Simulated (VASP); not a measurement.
# Li (I4/mmm) in VASP: notebook

Runs on Li. Level: PBE. Tasks: single point.

All numbers are computed with VASP 6.6.1; they aren't measurements. Logs are shortened: lines on timing, memory, paths and dates and some standing lists are left out, and cuts for length are marked.

## Step 1: The cell of the first run

Symmetry: I4/mmm, No. 139, tetragonal system. The conventional cell has a = 3.395 Å, b = 3.395 Å, c = 3.500 Å, α = 90.00°, β = 90.00°, γ = 90.00°. Within 3.9 Å of Li (site symmetry 4/mmm) lie 14 Li at 2.97 to 3.50 Å.

## Step 2: Single point, PBE (strain -0.030 along x and y, +0.000 along z)

File INCAR:

```
SYSTEM = Li
  PREC = Accurate
  ENCUT = 520
  EDIFF = 1E-6
  ISMEAR = 0
  SIGMA = 0.15
  LREAL = .FALSE.
  LASPH = .TRUE.
  NELM = 60
  ALGO = Normal
  ISIF = 2
  LWAVE = .FALSE.
  LCHARG = .FALSE.
  GGA = PE
  NBANDS = 8
```

File KPOINTS:

```
regular mesh
0
G
  20 20 20
  0 0 0
```

File POSCAR:

```
Li
1.0
   -1.6975000000      1.6975000000      1.7500000000
    1.6975000000     -1.6975000000      1.7500000000
    1.6975000000      1.6975000000     -1.7500000000
Li
1
Direct
    0.0000000000      0.0000000000      0.0000000000
```

Potentials or basis: VASP PAW PBE potentials, release 64 (Li_sv).

Command:

```sh
cat potpaw_PBE.64/Li_sv/POTCAR > POTCAR
mpirun -np 1 vasp_std > vasp.out
```

OUTCAR:

```text
SYSTEM = Li
   PREC = Accurate
   ENCUT = 520
   EDIFF = 1E-6
   ISMEAR = 0
   LREAL = .FALSE.
   LASPH = .TRUE.
   NELM = 60
   ISIF = 2
   GGA = PE

 ion  position               nearest neighbor table
   1  0.000  0.000  0.000-

  LATTYP: Found a body centered tetragonal cell.
 ALAT       =     3.3950000000
 C/A-ratio  =     1.0309278351

  Lattice vectors:

 A1 = (  -1.6975000000,   1.6975000000,   1.7500000000)
 A2 = (   1.6975000000,  -1.6975000000,   1.7500000000)
 A3 = (   1.6975000000,   1.6975000000,  -1.7500000000)

Analysis of symmetry for initial positions (statically):
=====================================================================
 Subroutine PRICEL returns:
 Original cell was already a primitive cell.

 Routine SETGRP: Setting up the symmetry group for a
 body centered tetragonal supercell.

 Subroutine GETGRP returns: Found 16 space group operations
 (whereof 16 operations were pure point group operations)
 out of a pool of 16 trial point group operations.

The static configuration has the point symmetry D_4h.

Analysis of symmetry for dynamics (positions and initial velocities):
=====================================================================
 Subroutine PRICEL returns:
 Original cell was already a primitive cell.

 Routine SETGRP: Setting up the symmetry group for a
 body centered tetragonal supercell.

 Subroutine GETGRP returns: Found 16 space group operations
 (whereof 16 operations were pure point group operations)
 out of a pool of 16 trial point group operations.

The dynamic configuration has the point symmetry D_4h.

 Subroutine INISYM returns: Found 16 space group operations
 (whereof 16 operations are pure point group operations),
 and found     1 'primitive' translations

----------------------------------------------------------------------------------------

                                     Primitive cell

  volume of cell :      20.1705

  direct lattice vectors                    reciprocal lattice vectors
    -1.697500000  1.697500000  1.750000000     0.000000000  0.294550810  0.285714286
     1.697500000 -1.697500000  1.750000000     0.294550810  0.000000000  0.285714286
     1.697500000  1.697500000 -1.750000000     0.294550810  0.294550810  0.000000000

  length of vectors
     2.970776414  2.970776414  2.970776414     0.410356958  0.410356958  0.416557750

  position of ions in fractional coordinates (direct lattice)
     0.000000000  0.000000000  0.000000000

  ion indices of the primitive-cell ions
   primitive index   ion index
                 1           1

----------------------------------------------------------------------------------------

 KPOINTS: regular mesh

Automatic generation of k-mesh.
 Grid dimensions read from file:
 generate k-points for:   20   20   20

 Generating k-lattice:

  Cartesian coordinates                     Fractional coordinates (reciprocal lattice)
     0.000000000  0.014727541  0.014285714     0.050000000 -0.000000000  0.000000000
     0.014727541  0.000000000  0.014285714    -0.000000000  0.050000000  0.000000000
     0.014727541  0.014727541  0.000000000     0.000000000  0.000000000  0.050000000

  Length of vectors
     0.020517848  0.020517848  0.020827888

  Shift w.r.t. Gamma in fractional coordinates (k-lattice)
     0.000000000  0.000000000  0.000000000

 Subroutine IBZKPT returns following result:
 ===========================================

 Found    641 irreducible k-points:

 Following reciprocal coordinates:
            Coordinates               Weight
  0.000000  0.000000  0.000000      1.000000
  0.050000  0.000000  0.000000      8.000000
  0.100000 -0.000000  0.000000      8.000000
  0.150000 -0.000000  0.000000      8.000000
  0.200000 -0.000000  0.000000      8.000000
  0.250000  0.000000  0.000000      8.000000
[... 16 lines left out ...]
 -0.400000  0.050000  0.000000     16.000000
 -0.350000  0.050000 -0.000000     16.000000
 [... further k-points ...]
   k-points           NKPTS =    641   k-points in BZ     NKDIM =    641   number of bands    NBANDS=      8
   number of dos      NEDOS =    301   number of ions     NIONS =      1
   total plane-waves  NPLWV =  13824
   dimension x,y,z NGX =    24 NGY =   24 NGZ =   24
   dimension x,y,z NGXF=    48 NGYF=   48 NGZF=   48
   ions per type =               1
   NGX,Y,Z   is equivalent  to a cutoff of  13.43, 13.43, 13.43 a.u.
   NGXF,Y,Z  is equivalent  to a cutoff of  26.86, 26.86, 26.86 a.u.
 SYSTEM =  Li
   PREC   = accura    normal or accurate (medium, high low for compatibility)
   ISTART =      0    job   : 0-new  1-cont  2-samecut
   ICHARG =      2    charge: 1-file 2-atom 10-const
   ISPIN  =      1    spin polarized calculation?
   LNONCOLLINEAR =      F non collinear calculations
   LSORBIT =      F    spin-orbit coupling
   LASPH  =      T    aspherical Exc in radial PAW
   ENCUT  =  520.0 eV  38.22 Ry    6.18 a.u.   5.52  5.52  5.52*2*pi/ulx,y,z
   NELM   =     60;   NELMIN=  2; NELMDL= -5     # of ELM steps
   EDIFF  = 0.1E-05   stopping-criterion for ELM
   LREAL  =      F    real-space projection
   EDIFFG = 0.1E-04   stopping-criterion for IOM
   NSW    =      0    number of steps for IOM
   IBRION =     -1    ionic relax: 0-MD 1-quasi-New 2-CG
   NFREE  =      0    steps in history (QN), initial steepest desc. (CG)
   ISIF   =      2    stress and relaxation
   ISYM   =      2    0-nonsym 1-usesym 2-fastsym
   POTIM  = 0.5000    time-step for ionic-motion
   TEBEG  =    0.0;   TEEND  =   0.0 temperature during run
   PSTRESS=    0.0 pullay stress
   NELECT =       3.0000    total number of electrons
   NUPDOWN=      -1.0000    fix difference up-down
   EMIN   =  10.00;   EMAX   =-10.00  energy-range for DOS
   EFERMI =   0.00;   METHOD = LEGACY
   ISMEAR =     0;   SIGMA  =   0.15  broadening in eV -4-tet -1-fermi 0-gaus
   EFERMI_NEDOS =   21; number of points for ismear=-14 and -15
   IALGO  =     38    algorithm
   IMIX   =      4    mixing-type and parameters
     AMIX     =   0.40;   BMIX     =  1.00
     AMIX_MAG =   1.60;   BMIX_MAG =  1.00
  volume/ion in A,a.u.               =      20.17       136.12
  Fermi-wavevector in a.u.,A,eV,Ry     =   0.867380  1.639110 10.236316  0.752348
  Thomas-Fermi vector in A             =   1.985906
   LORBIT       =      0    0 simple, 1 ext, 2 COOP (PROOUT), +10 PAW based schemes
   GGA     = PE    functional components
   LHFCALC =     F    Hartree Fock is set to
   AEXX    =    0.0000 exact exchange contribution
   IVDW    =     0    specifies the selected vdW correction
   LEPSILON=     F    determine dielectric tensor
   LRPA    =     F    only Hartree local field effects (RPA)
 non-spin polarized calculation
 Gauss-broadening in eV      SIGMA  =   0.15
  energy-cutoff  :      520.00
  volume of cell :       20.17
 maximum number of plane-waves:       561
 NGX is ok and might be reduce to    24
   NGX = 11   NGY = 11   NGZ = 11

 number of electron       3.0000001 magnetization

 Free energy of the ion-electron system (eV)
  ---------------------------------------------------
  ext. energy  EPLUGINS =         0.00000000
  ---------------------------------------------------
  free energy    TOTEN  =        -1.90748054 eV

  energy without entropy =       -1.90225956  energy(sigma->0) =       -1.90487005

 E-fermi :   0.6488     XC(G=0):  -7.0561

 val. band max:        0.6481989877   @ k =   0.5000   0.2000   0.0000
 cond. band min:       0.6504053926   @ k =   0.5000   0.3500   0.0500
 fundamental gap:      0.0022064048
 Fermi energy:         0.6488170182

 k-point     1 :       0.0000    0.0000    0.0000
  band No.  band energies     occupation
      1     -45.8820      2.00000
      2      -2.9276      2.00000
      3      15.1928      0.00000
      4      15.3350      0.00000
      5      15.3351      0.00000
      6      19.8442      0.00000
      7      19.8442      0.00000
      8      20.5757      0.00000

 k-point     2 :       0.0500    0.0000    0.0000
  band No.  band energies     occupation
      1     -45.8815      2.00000
      2      -2.8807      2.00000
      3      14.8978      0.00000
      4      15.0919      0.00000
      5      15.2032      0.00000
      6      19.1375      0.00000
      7      19.4636      0.00000
      8      20.3627      0.00000

 k-point     3 :       0.1000   -0.0000    0.0000
  band No.  band energies     occupation
      1     -45.8801      2.00000
      2      -2.7400      2.00000
      3      13.8779      0.00000
      4      14.5201      0.00000
      5      14.9820      0.00000
      6      18.2424      0.00000
      7      18.5166      0.00000
      8      20.0021      0.00000

 k-point     4 :       0.1500   -0.0000    0.0000
  band No.  band energies     occupation
      1     -45.8780      2.00000
      2      -2.5051      2.00000
      3      12.4181      0.00000
      4      13.8446      0.00000
      5      14.6543      0.00000
      6      17.5992      0.00000
      7      17.7756      0.00000
      8      19.7966      0.00000

 k-point     5 :       0.2000   -0.0000    0.0000
  band No.  band energies     occupation
      1     -45.8752      2.00000
      2      -2.1764      2.00000
      3      10.8204      0.00000
      4      13.1851      0.00000
      5      14.2570      0.00000
      6      16.7881      0.00000
      7      17.5679      0.00000
      8      19.8732      0.00000

 k-point     6 :       0.2500    0.0000    0.0000
  band No.  band energies     occupation
      1     -45.8722      2.00000
      2      -1.7552      2.00000
      3       9.2399      0.00000
      4      12.5936      0.00000
      5      13.8445      0.00000
      6      16.0965      0.00000
      7      17.5114      0.00000
      8      20.1809      0.00000

 k-point     7 :       0.3000   -0.0000    0.0000
  band No.  band energies     occupation
      1     -45.8692      2.00000
      2      -1.2455      2.00000
      3       7.7446      0.00000
      4      12.0940      0.00000
      5      13.4625      0.00000
      6      15.5285      0.00000
      7      17.5540      0.00000
      8      20.6678      0.00000

 k-point     8 :       0.3500   -0.0000    0.0000
  band No.  band energies     occupation
      1     -45.8664      2.00000
      2      -0.6586      2.00000
      3       6.3744      0.00000
      4      11.6980      0.00000
      5      13.1422      0.00000
      6      15.0859      0.00000
      7      17.6573      0.00000
      8      21.2854      0.00000

 k-point     9 :       0.4000   -0.0000    0.0000
  band No.  band energies     occupation
      1     -45.8642      2.00000
      2      -0.0251      2.00000
      3       5.1746      0.00000
      4      11.4120      0.00000
      5      12.9027      0.00000
      6      14.7693      0.00000
      7      17.7818      0.00000
      8      21.9702      0.00000

 k-point    10 :       0.4500   -0.0000    0.0000
  band No.  band energies     occupation
      1     -45.8628      2.00000
      2       0.5604      1.59547
      3       4.2470      0.00000
      4      11.2393      0.00000
      5      12.7553      0.00000
      6      14.5793      0.00000
      7      17.8831      0.00000
      8      22.5914      0.00000
[... 78 lines left out ...]
 k-point    18 :       0.3500    0.0500    0.0000
  band No.  band energies     occupation
      1     -45.8651      2.00000
      2      -0.3143      2.00000
      3       5.7822      0.00000
      4      11.2802      0.00000
      5      12.5467      0.00000
      6      15.6162      0.00000
      7      17.8436      0.00000
      8      21.7727      0.00000

 k-point    19 :       0.4000    0.0500   -0.0000
  band No.  band energies     occupation
      1     -45.8633      2.00000
      2       0.3180      1.99818
      3       4.6923      0.00000
      4      11.0714      0.00000
      5      12.3261      0.00000
      6      15.3810      0.00000
      7      17.9622      0.00000
      8      22.4658      0.00000

 k-point    20 :       0.4500    0.0500    0.0000
  band No.  band energies     occupation
      1     -45.8624      2.00000
      2       0.8037      0.14420
      3       3.9752      0.00000
      4      10.9744      0.00000
      5      12.2091      0.00000
      6      15.2588      0.00000
      7      18.0209      0.00000
      8      22.8982      0.00000

 k-point    21 :       0.5000    0.0500    0.0000
  band No.  band energies     occupation
      1     -45.8623      2.00000
      2       0.8125      0.12278
      3       3.9633      0.00000
      4      10.9900      0.00000
      5      12.1990      0.00000
      6      15.2515      0.00000
      7      17.9917      0.00000
      8      22.6914      0.00000

 k-point    22 :      -0.4500    0.0500   -0.0000
  band No.  band energies     occupation
      1     -45.8633      2.00000
      2       0.3359      1.99682
      3       4.6651      0.00000
      4      11.1182      0.00000
      5      12.2958      0.00000
      6      15.3593      0.00000
      7      17.8806      0.00000
      8      22.1354      0.00000

 k-point    23 :      -0.4000    0.0500    0.0000
  band No.  band energies     occupation
      1     -45.8650      2.00000
      2      -0.2952      2.00000
      3       5.7477      0.00000
      4      11.3576      0.00000
      5      12.4968      0.00000
      6      15.5805      0.00000
      7      17.7256      0.00000
      8      21.4969      0.00000

 k-point    24 :      -0.3500    0.0500   -0.0000
  band No.  band energies     occupation
      1     -45.8675      2.00000
      2      -0.9139      2.00000
      3       7.0387      0.00000
      4      11.7053      0.00000
      5      12.7958      0.00000
      6      15.9103      0.00000
      7      17.5770      0.00000
      8      20.8836      0.00000

 [... further k-points ...]
[... 5 lines left out ...]
  --------------------------------------------------------------------------------------
  -------------------------------------------------------------------------------------
  Total       -0.0036822     -0.0036822      0.0015394      0.0000000      0.0000000      0.0000000
  in kB       -0.2924827     -0.2924827      0.1222804      0.0000000      0.0000000      0.0000000
  external PRESSURE =      -0.1542283 kB  Pullay stress =       0.0000000 kB

 VOLUME and BASIS-vectors are now :
 -----------------------------------------------------------------------------
  energy-cutoff  :      520.00
  volume of cell :       20.17
      direct lattice vectors                 reciprocal lattice vectors
    -1.697500000  1.697500000  1.750000000     0.000000000  0.294550810  0.285714286
     1.697500000 -1.697500000  1.750000000     0.294550810  0.000000000  0.285714286
     1.697500000  1.697500000 -1.750000000     0.294550810  0.294550810  0.000000000

 POSITION                                       TOTAL-FORCE (eV/Angst)
 -----------------------------------------------------------------------------------
      0.00000      0.00000      0.00000         0.000000     -0.000000      0.000000
 -----------------------------------------------------------------------------------
    total drift:                               -0.000000      0.000000     -0.000000

  FREE ENERGIE OF THE ION-ELECTRON SYSTEM (eV)
  ---------------------------------------------------
  free  energy   TOTEN  =        -1.9074805373 eV

  energy  without entropy=       -1.9022595597  energy(sigma->0) =       -1.90487005
```

Run time: 22 s. Hardware: 1 thread of Intel Xeon 6975P-C (Granite Rapids), shared host; peak memory 0.19 GiB.

Results:

| Item | Value |
| --- | --- |
| Free energy | -1.9075 eV |
| Band gap on the k mesh | zero (an odd number of electrons rules out a gap without spin polarisation) |

Levels at points of the mesh, in eV from the Fermi level:
| k point | band 1 | band 2 | band 3 | band 4 | band 5 |
| --- | --- | --- | --- | --- | --- |
| (0.00, 0.00, 0.00) | -46.53 | -3.58 | 14.54 | 14.69 | 14.69 |
| (0.50, 0.00, 0.00) | -46.51 | 0.19 | 3.21 | 10.53 | 12.06 |
| (0.50, 0.50, 0.00) | -46.51 | 0.33 | 3.39 | 10.12 | 11.49 |
| (0.50, 0.50, 0.50) | -46.50 | 5.09 | 5.76 | 5.76 | 7.56 |

Caveat: the cell differs from its parent crystal (strain -0.030 along x and y, +0.000 along z); the cutoff is under 1.25 times the usual one of these potentials, so pressure, stress and relaxed cells hold a basis-set (Pulay) error.

[end of part 1 of 3]
